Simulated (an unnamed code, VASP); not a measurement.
# WSe2 in two plane-wave programs

Wanted: the spread between two codes on one cell, functional and k mesh. The cell is a member of a volume series, scaled by 0.98 from a relaxed one, so a pressure remains.

Calculated with the unnamed code; plane waves, with VASP 6.6.1 beside it; single point at r2SCAN with rVV10.

### 1. Starting point

It takes space group P6_3/mmc (No. 194, hexagonal). Conventional cell: a = 3.275 Å, b = 3.275 Å, c = 13.071 Å, α = 90.00°, β = 90.00°, γ = 120.00°. Nearest to W lie 6 Se at 2.51 Å. Nearest to Se lie 3 W at 2.51 Å. Farther neighbours and most contacts between anions are not listed.

### 2. The unnamed code: single point, r2SCAN with rVV10, volume scaled by 0.98

The unnamed code runs on its default PAW (the set named soft_2) files.

A single point gives forces, pressure and levels at one fixed geometry, so differences don't come from the geometry; what else differs is listed under the comparison.

input.yaml

```yaml
crystal:
  lattice:
    - [3.2750530133, 0.0, 0.0]
    - [-1.6375265067, 2.8362791083, 0.0]
    - [0.0, 0.0, 13.0709195674]
  atoms:
    - { symbol: W, position: [0.3333333333, 0.6666666667, 0.25] }
    - { symbol: W, position: [0.6666666667, 0.3333333333, 0.75] }
    - { symbol: Se, position: [0.3333333333, 0.6666666667, 0.623466312] }
    - { symbol: Se, position: [0.6666666667, 0.3333333333, 0.123466312] }
    - { symbol: Se, position: [0.3333333333, 0.6666666667, 0.876533688] }
    - { symbol: Se, position: [0.6666666667, 0.3333333333, 0.376533688] }
hamiltonian:
  xc: r2scan
  pseudopotentials: { kind: paw }
  dispersion: rvv10
kpoints:
  mp_grid: { grid: [9, 9, 2] }
scf:
  occupations: { method: gaussian, width: 0.05 }
  n_extra_bands: 5
output:
  forces: true
  stress: true
  eigenvalues: true
  write_density: true
  write_potential: true
  elf: true
  volumetric_format: npy
```

Started as:

```
> dft run input.yaml --threads 4 --pin off --max-ram 9216MiB --backend cpu --events-out ev --progress --plain --runs-dir out
```

Numbers of over 12 decimals in the logs are rounded to 6 here.

Output:

```text
scf.n_extra_bands = 5 over 46 filled bands (N_el = 92.0): the run solves 51 bands
Engine: dft, x86_64-unknown-linux-gnu
Pseudopotentials: kind: paw
Pseudopotential: W, paw, valence charge 14, recommended cutoff 500 eV (meta_gga), W.paw
Pseudopotential: Se, paw, valence charge 16, recommended cutoff 500 eV (meta_gga), Se.paw
Functional definition: r2SCAN+rVV10
  parameter k0 = 0.174
  parameter k1 = 0.065
  parameter a1 = 4.9479
  exchange = r2scan_x(k0 = k0, k1 = k1, a1 = a1)
  correlation = r2scan_c + rvv10(11.95, 0.0093)
Crystal: 6 atoms, lattice volume = 121.415 Å³
Basis set: ecut = 500 eV, 3053 PW (Γ), exchange–correlation on 108×108×432 points (64 copies of the dense FFT grid, shifted against one another)
Bands: 51, of which v1, the nominal top of the filled ones, is band 46 counted from 1 (45 counted from 0)
Symmetry: 24 space group operations
Space group: P63/mmc (ITA 194), of the structure as read, at distance tolerance 5.0e-5 Å
k-points: 24 of 162
Non-local potential: W, projectors of the file, l = 0: 3, l = 1: 2, l = 2: 2, l = 3: 1
Non-local potential: Se, projectors of the file, l = 0: 2, l = 1: 2, l = 2: 3, l = 3: 1
PAW form: soft (Blöchl's): semilocal exchange-correlation on the pseudo side does not see the compensation charge
rVV10 density: all electrons in the spheres
PAW frozen core: W, regenerated for the run's functional (the file was generated under x = pbe(κ = 0.804, μ = 0.219515), c = pbe(β = 0.066725))
PAW frozen core: Se, regenerated for the run's functional (the file was generated under x = pbe(κ = 0.804, μ = 0.219515), c = pbe(β = 0.066725))
PAW one-centre angular grid: W, 590 points (default); XC on 160 Gauss nodes
PAW one-centre angular grid: Se, 590 points (default); XC on 160 Gauss nodes
Initial density: superposition of atomic densities (neutral atoms: chi_scale 0, normalization atom), corrected by the library's trained network
Initial wavefunctions: pseudopotential atomic-orbital guess
Functional: x = r2scan, c = r2scan + rvv10(b = 11.95, C = 0.0093); τ floored in thin density (d = 2e-4 eV/Å³)
SCF iter   1: F=—  HF=-42699.836367 eV  |F-HF|=—  |Δ(HF+E_count)|=         —  Δρ=5.70e-3  dr2=3.77e-2  dr2_τ=9.17e-2  ethr=1.77e-3  ⟨swp⟩=6.0  Hψ=4374  notcnv=0
preconditioner: auto → Resta (q_TF=auto, 2.605 Å⁻¹)  ε∞=6.8  [insulator: Δε(μ)=1.232 eV  Ē_g=8.389 eV  σ=0.050 eV  W_gap=1.00  n_scr=40 (ndim 8)  ℏωp=20.2 eV  f_vac=0.058  D(μ)=0.00/eV (n_scr^D=0)  ε∞_Penn≈6.8]
SCF iter   2: F=—  HF=-42699.967193 eV  |F-HF|=—  |Δ(HF+E_count)|=   1.31e-1  Δρ=3.77e-3  dr2=9.55e-3  dr2_τ=1.26e-3  ethr=4.10e-5  ⟨swp⟩=2.0  Hψ=2573  notcnv=0  defer=22
SCF iter   3: F=—  HF=-42699.975370 eV  |F-HF|=—  |Δ(HF+E_count)|=   8.18e-3  Δρ=1.43e-3  dr2=1.54e-3  dr2_τ=1.03e-4  ethr=1.04e-5  ⟨swp⟩=2.0  Hψ=1551  notcnv=0  defer=22
SCF iter   4: F=—  HF=-42699.976628 eV  |F-HF|=—  |Δ(HF+E_count)|=   1.26e-3  Δρ=1.83e-4  dr2=4.32e-5  dr2_τ=5.42e-6  ethr=1.67e-6  ⟨swp⟩=2.0  Hψ=1778  notcnv=0  defer=22
SCF iter   5: F=—  HF=-42699.976621 eV  |F-HF|=—  |Δ(HF+E_count)|=   6.55e-6  Δρ=7.29e-5  dr2=9.96e-6  dr2_τ=6.20e-7  ethr=4.70e-8  ⟨swp⟩=2.0  Hψ=2258  notcnv=0  defer=22
SCF iter   6: F=—  HF=-42699.976624 eV  |F-HF|=—  |Δ(HF+E_count)|=   2.72e-6  Δρ=2.13e-5  dr2=5.22e-7  dr2_τ=2.18e-8  ethr=1.08e-8  ⟨swp⟩=3.0  Hψ=2137  notcnv=0  defer=22
SCF iter   7: F=-42699.976624 eV  HF=-42699.976624 eV  |F-HF|=1.36e-8  |Δ(HF+E_count)|=   3.56e-7  Δρ=3.59e-6  dr2=1.03e-8  dr2_τ=1.52e-9  ethr=1.09e-10  ⟨swp⟩=14.4  Hψ=10156  notcnv=0
SCF 1 converged in 7 iterations: F = -42699.976624 eV  dr2 = 1.03e-8
  greatest PAW one-centre occupation: 1.000 electrons in one spin orbital (limit 2), on the Se atom at site 5 (counted from 0), in its partial waves of l = 2
SCF converged after 7 iterations
Free energy (F): -42699.976624 eV
Harris-Foulkes:  -42699.976624 eV  (|F-HF|=1.36e-8)
Internal energy: -42699.976624 eV  (E = F + TS)
E sigma→0 (E₀):  -42699.976624 eV
Fermi energy:    13.405973 eV
--- Per-component energies (eV) ---
  E_band       = -1768.651711
  E_kinetic    = 1384.158653
  E_local      = -11671.017776  (includes V_loc(G=0)·N_el)
  E_nonlocal   = -2376.546479
  E_hartree    = 5616.765974
  E_xc         = -883.855912
  E_vxc        = -945.586136  (∫ρ·V_xc dr)
  E_paw        = -24887.505625  (= ΣΔE_a)
  E_vpaw       = 559.235025  (= ΣTr[D̂ρ^β])
  E_aug_tail   = -0.000904  (compensation charges beyond the density's cutoff)
  E_vtau       = 47.572112  (kinetic-family band-sum trace: ∫τ·v_τ [+ j·A + Jᵃ·Aᵃ] dr)
  E_ewald      = -9873.739576
  E_core_change = -8.234979  (= ΣΔE_core)
  E_smearing   = -0.000000  (= −TS)
  E_closure    = 0.000000  (closes the sum)
  Σ components = -42699.976624   (vs F -42699.976624, Δ=0.00e0)
--- Forces (eV/Å), atoms counted from 1 ---
  atom   1  W      0.00000000     0.00000000     0.00000000
  atom   2  W     -0.00000000    -0.00000000     0.00000000
  atom   3  Se     0.00000000     0.00000000    -0.37677673
  atom   4  Se     0.00000000    -0.00000000    -0.37677673
  atom   5  Se     0.00000000     0.00000000     0.37677673
  atom   6  Se     0.00000000    -0.00000000     0.37677673
  max |Σ_I F_I| component: 6.94e-18 eV/Å
--- Stress (GPa, compression-positive) ---
        3.123597      -0.000000       0.000000
       -0.000000       3.123597       0.000000
        0.000000       0.000000       3.526894
  P = ⅓ Tr σ = 3.2580 GPa (32.580 kbar)
--- Band table (eV; the first three rows and the last of 24) ---
  k-point 0: bands = [... 42 lower, 11.1077, 11.4866, 11.6610, 12.7901, 15.6232, 15.6232, 15.6641, 15.6641, ... 1 higher]
  k-point 1: bands = [... 42 lower, 11.0845, 11.0845, 12.5285, 12.5285, 15.6307, 15.6307, 15.6307, 15.6307, ... 1 higher]
  k-point 2: bands = [... 42 lower, 10.9942, 11.6849, 11.7537, 12.4812, 15.1456, 15.3375, 15.4539, 15.4549, ... 1 higher]
  k-point 23: bands = [... 42 lower, 9.8922, 9.8922, 12.4022, 12.4022, 14.1906, 14.1906, 15.4402, 15.4402, ... 1 higher]
```

The job ended after 2.9 s (4 threads of AMD EPYC 9R45 (Zen 5), shared host; peak memory 0.95 GiB; 11 s of CPU time).

The column dr2 measures how far the density is from self-consistency, as an energy; F and HF (Harris–Foulkes) agree once it is small.

The run ends at a pressure of 3.26 GPa, with forces up to 0.38 eV/Å.

### 3. VASP: single point, r2SCAN with rVV10, volume scaled by 0.98

The same cell, functional, mesh and smearing now go to VASP, with its own data sets and cutoff.

Lines of VASP's logs that name or quote its potential files are left out.

INCAR

```
SYSTEM = WSe2
PREC = Accurate
ENCUT = 400
EDIFF = 1E-06
NELM = 100
ISMEAR = 0
SIGMA = 0.05
LREAL = .FALSE.
ALGO = Normal
METAGGA = R2SCAN
LUSE_VDW = .TRUE.
IVDW_NL = 2
BPARAM = 11.95
CPARAM = 0.0093
LASPH = .TRUE.
NBANDS = 24
LORBIT = 11
LWAVE = .FALSE.
LCHARG = .FALSE.
KPAR = 4
ISIF = 2
```

POSCAR

```
WSe2
1.0
    3.2750530133      0.0000000000      0.0000000000
   -1.6375265067      2.8362791083      0.0000000000
    0.0000000000      0.0000000000     13.0709195674
W Se
2 4
Direct
    0.3333333333      0.6666666667      0.2500000000
    0.6666666667      0.3333333333      0.7500000000
    0.3333333333      0.6666666667      0.6234663120
    0.6666666667      0.3333333333      0.1234663120
    0.3333333333      0.6666666667      0.8765336880
    0.6666666667      0.3333333333      0.3765336880
```

KPOINTS

```
Automatic mesh
0
Gamma
9 9 2
0 0 0
```

The projector-augmented-wave data sets are W and Se (PBE family, release 64).

Started as:

```
> mpirun -np 4 vasp_std
```

Output:

```text
[banner, memory and clock lines left out]
running    4 mpi-ranks, on    1 nodes
 distrk:  each k-point on    1 cores,    4 groups
 distr:  one band on    1 cores,    1 groups

 POSCAR found type information on POSCAR W Se
 POSCAR found :  2 types and       6 ions
|                                                                             |
|               ----> ADVICE to this user running VASP <----                  |
|                                                                             |
|     You have switched on vdW-DFT.                                           |
|     This routine was written and supplied by Jiri Klimes. We recommend      |
|     that you carefully read and cite the following publications:            |
|       J. Klimes, D.R. Bowler, A. Michelides                                 |
|          J. Phys.: Cond Matt. 22 022201 (2010)                              |
|       J. Klimes, D.R. Bowler, A. Michelides                                 |
|          Phys. Rev. B. 83, 195131 (2011)                                    |
|     and references therein.                                                 |
|                                                                             |

|                                                                             |
|               ----> ADVICE to this user running VASP <----                  |
|                                                                             |
|     You enforced a specific xc type in the INCAR file but a different       |
|     [... a line on the potential file left out ...]
|     I HOPE YOU KNOW WHAT YOU ARE DOING!                                     |
|                                                                             |

 LDA part: xc-table for (None), standard interpolation
 POSCAR, INCAR and KPOINTS ok, starting setup
 FFT: planning ... GRIDC
 FFT: planning ... GRID_SOFT
 FFT: planning ... GRID
 WAVECAR not read
 entering main loop
       N       E                     dE             d eps       ncg     rms          rms(c)
Total rVV10 correction in eV:      0.7078159    50.8315464
Total rVV10 correction in eV:      0.7078159    50.8315464
Total rVV10 correction in eV:      0.7078159    50.8315464
Total rVV10 correction in eV:      0.7078159    50.8315464
DAV:   1     0.460333289517E+02    0.46033E+02   -0.14021E+04  1152   0.110E+03
DAV:   2    -0.154644017568E+03   -0.20068E+03   -0.19221E+03  1584   0.250E+02
DAV:   3    -0.167869839000E+03   -0.13226E+02   -0.13132E+02  1536   0.657E+01
DAV:   4    -0.168104743073E+03   -0.23490E+00   -0.23424E+00  1536   0.914E+00
DAV:   5    -0.168110439928E+03   -0.56969E-02   -0.56924E-02  1544   0.121E+00    0.302E+01
Total rVV10 correction in eV:      0.7102937    50.8315461
Total rVV10 correction in eV:      0.7102937    50.8315461
Total rVV10 correction in eV:      0.7102937    50.8315461
Total rVV10 correction in eV:      0.7102937    50.8315461
DAV:   6    -0.163269585376E+03    0.48409E+01   -0.92517E+00  1608   0.154E+01    0.131E+01
Total rVV10 correction in eV:      0.7104881    50.8315461
Total rVV10 correction in eV:      0.7104881    50.8315461
Total rVV10 correction in eV:      0.7104881    50.8315461
Total rVV10 correction in eV:      0.7104881    50.8315461
DAV:   7    -0.163166817914E+03    0.10277E+00   -0.43973E+00  1560   0.120E+01    0.900E+00
Total rVV10 correction in eV:      0.7180346    50.8315461
Total rVV10 correction in eV:      0.7180346    50.8315461
Total rVV10 correction in eV:      0.7180346    50.8315461
Total rVV10 correction in eV:      0.7180346    50.8315461
DAV:   8    -0.162998388652E+03    0.16843E+00   -0.63495E-01  1584   0.519E+00    0.951E-01
Total rVV10 correction in eV:      0.7210410    50.8315461
Total rVV10 correction in eV:      0.7210410    50.8315461
Total rVV10 correction in eV:      0.7210410    50.8315461
Total rVV10 correction in eV:      0.7210410    50.8315461
DAV:   9    -0.162998770614E+03   -0.38196E-03   -0.61927E-02  1504   0.147E+00    0.896E-01
Total rVV10 correction in eV:      0.7247416    50.8315461
Total rVV10 correction in eV:      0.7247416    50.8315461
Total rVV10 correction in eV:      0.7247416    50.8315461
Total rVV10 correction in eV:      0.7247416    50.8315461
DAV:  10    -0.163000904969E+03   -0.21344E-02   -0.12669E-02  1400   0.641E-01    0.243E-01
Total rVV10 correction in eV:      0.7242352    50.8315461
Total rVV10 correction in eV:      0.7242352    50.8315461
Total rVV10 correction in eV:      0.7242352    50.8315461
Total rVV10 correction in eV:      0.7242352    50.8315461
DAV:  11    -0.163000780652E+03    0.12432E-03   -0.62806E-04  1536   0.164E-01    0.367E-01
Total rVV10 correction in eV:      0.7249691    50.8315461
Total rVV10 correction in eV:      0.7249691    50.8315461
Total rVV10 correction in eV:      0.7249691    50.8315461
Total rVV10 correction in eV:      0.7249691    50.8315461
DAV:  12    -0.163000820029E+03   -0.39377E-04   -0.23202E-04  1584   0.102E-01    0.612E-02
Total rVV10 correction in eV:      0.7248205    50.8315461
Total rVV10 correction in eV:      0.7248205    50.8315461
Total rVV10 correction in eV:      0.7248205    50.8315461
Total rVV10 correction in eV:      0.7248205    50.8315461
DAV:  13    -0.163000825877E+03   -0.58482E-05   -0.41695E-05  1504   0.397E-02    0.296E-02
Total rVV10 correction in eV:      0.7248413    50.8315461
Total rVV10 correction in eV:      0.7248413    50.8315461
Total rVV10 correction in eV:      0.7248413    50.8315461
Total rVV10 correction in eV:      0.7248413    50.8315461
DAV:  14    -0.163000826141E+03   -0.26385E-06   -0.33242E-06  1408   0.118E-02
Total rVV10 correction in eV:      0.7248357    50.8315461
Total rVV10 correction in eV:      0.7248357    50.8315461
Total rVV10 correction in eV:      0.7248357    50.8315461
Total rVV10 correction in eV:      0.7248357    50.8315461
Total rVV10 correction in eV:      0.7248524    50.8315461
Total rVV10 correction in eV:      0.7248524    50.8315461
Total rVV10 correction in eV:      0.7248524    50.8315461
Total rVV10 correction in eV:      0.7248524    50.8315461
   1 F= -.16300083E+03 E0= -.16300083E+03  d E =-.220649E-11
```

Parts of OUTCAR (step 3):

```text
ion  position               nearest neighbor table
   1  0.333  0.667  0.250-   4 2.51   6 2.51   4 2.51   6 2.51   4 2.51   6 2.51
   2  0.667  0.333  0.750-   3 2.51   5 2.51   3 2.51   5 2.51   3 2.51   5 2.51
   3  0.333  0.667  0.623-   2 2.51   2 2.51   2 2.51
   4  0.667  0.333  0.123-   1 2.51   1 2.51   1 2.51
   5  0.333  0.667  0.877-   2 2.51   2 2.51   2 2.51
   6  0.667  0.333  0.377-   1 2.51   1 2.51   1 2.51

  LATTYP: Found a hexagonal cell.
 ALAT       =     3.2750530133
 C/A-ratio  =     3.9910558743

 Subroutine GETGRP returns: Found 24 space group operations
 (whereof 12 operations were pure point group operations)

The static configuration has the point symmetry D_3d.
 The point group associated with its full space group is D_6h.

 Found     24 irreducible k-points:

   k-points           NKPTS =     24   k-points in BZ     NKDIM =     24   number of bands    NBANDS=     24

   dimension x,y,z NGX =    24 NGY =   24 NGZ =   90
   dimension x,y,z NGXF=    48 NGYF=   48 NGZF=  180

   ENCUT  =  400.0 eV  29.40 Ry    5.42 a.u.   5.34  5.34 21.32*2*pi/ulx,y,z

   NELECT =      36.0000    total number of electrons

 k-points in reciprocal lattice and weights: Automatic mesh
   0.00000000  0.00000000  0.00000000       0.006
   0.11111111  0.00000000  0.00000000       0.037
   0.22222222  0.00000000  0.00000000       0.037
   0.33333333  0.00000000  0.00000000       0.037
   0.44444444  0.00000000  0.00000000       0.037
   0.11111111  0.11111111  0.00000000       0.037
   0.22222222  0.11111111  0.00000000       0.074
   0.33333333  0.11111111  0.00000000       0.074
   0.44444444  0.11111111  0.00000000       0.037
[...]
0.33333333  0.22222222  0.50000000       0.074
   0.33333333  0.33333333  0.50000000       0.012

 average (electrostatic) potential at core
       1 -46.4763       2 -46.4763       3 -57.7565       4 -57.7565       5 -57.7565
       6 -57.7565

 E-fermi :   5.3377

 k-point     1 :       0.0000    0.0000    0.0000
  band No.  band energies     occupation
    ...
     14       3.4415      2.00000
     15       3.4415      2.00000
     16       3.8505      2.00000
     17       3.9995      2.00000
     18       5.1245      2.00000
     19       7.9621      0.00000
     20       7.9622      0.00000
     21       8.0055      0.00000
     22       8.0055      0.00000
     23       8.0944      0.00000
    ...

 k-point     2 :       0.1111    0.0000    0.0000
  band No.  band energies     occupation
    ...
     14       3.1295      2.00000
     15       3.3364      2.00000
     16       4.0230      2.00000
     17       4.1139      2.00000
     18       4.8170      2.00000
     19       7.4849      0.00000
     20       7.6673      0.00000
     21       7.7835      0.00000
     22       7.7926      0.00000
     23       7.8268      0.00000
    ...

 k-point     3 :       0.2222    0.0000    0.0000
  band No.  band energies     occupation
    ...
     14       2.8683      2.00000
     15       2.9058      2.00000
     16       3.6626      2.00000
     17       3.8462      2.00000
     18       4.0136      2.00000
     19       6.6731      0.00000
     20       7.3689      0.00000
     21       7.5375      0.00000
     22       7.5950      0.00000
     23       7.5990      0.00000
    ...

  Total        2.2506957      2.2506957      2.5618646     -0.0000000     -0.0000000     -0.0000000
  in kB       29.6998270     29.6998270     33.8059625     -0.0000000     -0.0000000     -0.0000000
  external PRESSURE =      31.0685389 kB  Pullay stress =       0.0000000 kB

  energy-cutoff  :      400.00
  volume of cell :      121.42
      direct lattice vectors                 reciprocal lattice vectors
     3.275053013  0.000000000  0.000000000     0.305338569  0.176287305  0.000000000
    -1.637526507  2.836279108  0.000000000     0.000000000  0.352574610  0.000000000
     0.000000000  0.000000000 13.070919567     0.000000000  0.000000000  0.076505711

 POSITION                                       TOTAL-FORCE (eV/Angst)
 -----------------------------------------------------------------------------------
     -0.00000      1.89085      3.26773        -0.000000     -0.000000      0.000000
      1.63753      0.94543      9.80319        -0.000000      0.000000      0.000000
     -0.00000      1.89085      8.14928        -0.000000      0.000000     -0.358011
      1.63753      0.94543      1.61382        -0.000000      0.000000     -0.358011
     -0.00000      1.89085     11.45710         0.000000     -0.000000      0.358011
      1.63753      0.94543      4.92164         0.000000      0.000000      0.358011
 -----------------------------------------------------------------------------------
    total drift:                               -0.000000      0.000000     -0.000000

  FREE ENERGIE OF THE ION-ELECTRON SYSTEM (eV)
  ---------------------------------------------------
  free  energy   TOTEN  =      -163.0008261412 eV

  energy  without entropy=     -163.0008261412  energy(sigma->0) =     -163.00082614

 total charge
# of ion       s       p       d       tot
------------------------------------------
    1        0.524   0.649   4.239   5.412
    2        0.524   0.649   4.239   5.412
    3        1.474   2.406   0.074   3.954
    4        1.474   2.406   0.074   3.954
    5        1.474   2.406   0.074   3.954
    6        1.474   2.406   0.074   3.954
--------------------------------------------------
tot          6.942  10.922   8.775  26.639

[... 3 further parts left out ...]
```

This run has no spin polarisation, so a moment on W, if there is one, isn't seen. The gap is read on the k-mesh alone, so it is an upper bound where the band edges lie off the mesh. The scan keeps the cell's shape and the fractional positions fixed. The data set W keeps the semicore shell frozen, which is cheaper and a little less accurate.

(Continued in part 2 of 2.)

[Lines on the potential files, build, host, timing and source positions are cut from VASP's logs without a mark.]

[Logs are printed without paths, hosts, clocks, repeated set-up lines and the standing remarks that a program may print on its own settings, such as how far it seeks lower states.]

[Hosts, paths, dates, database ids (printed as entryN), source tags and the programs' standing remarks are cut or masked in the printed files.]
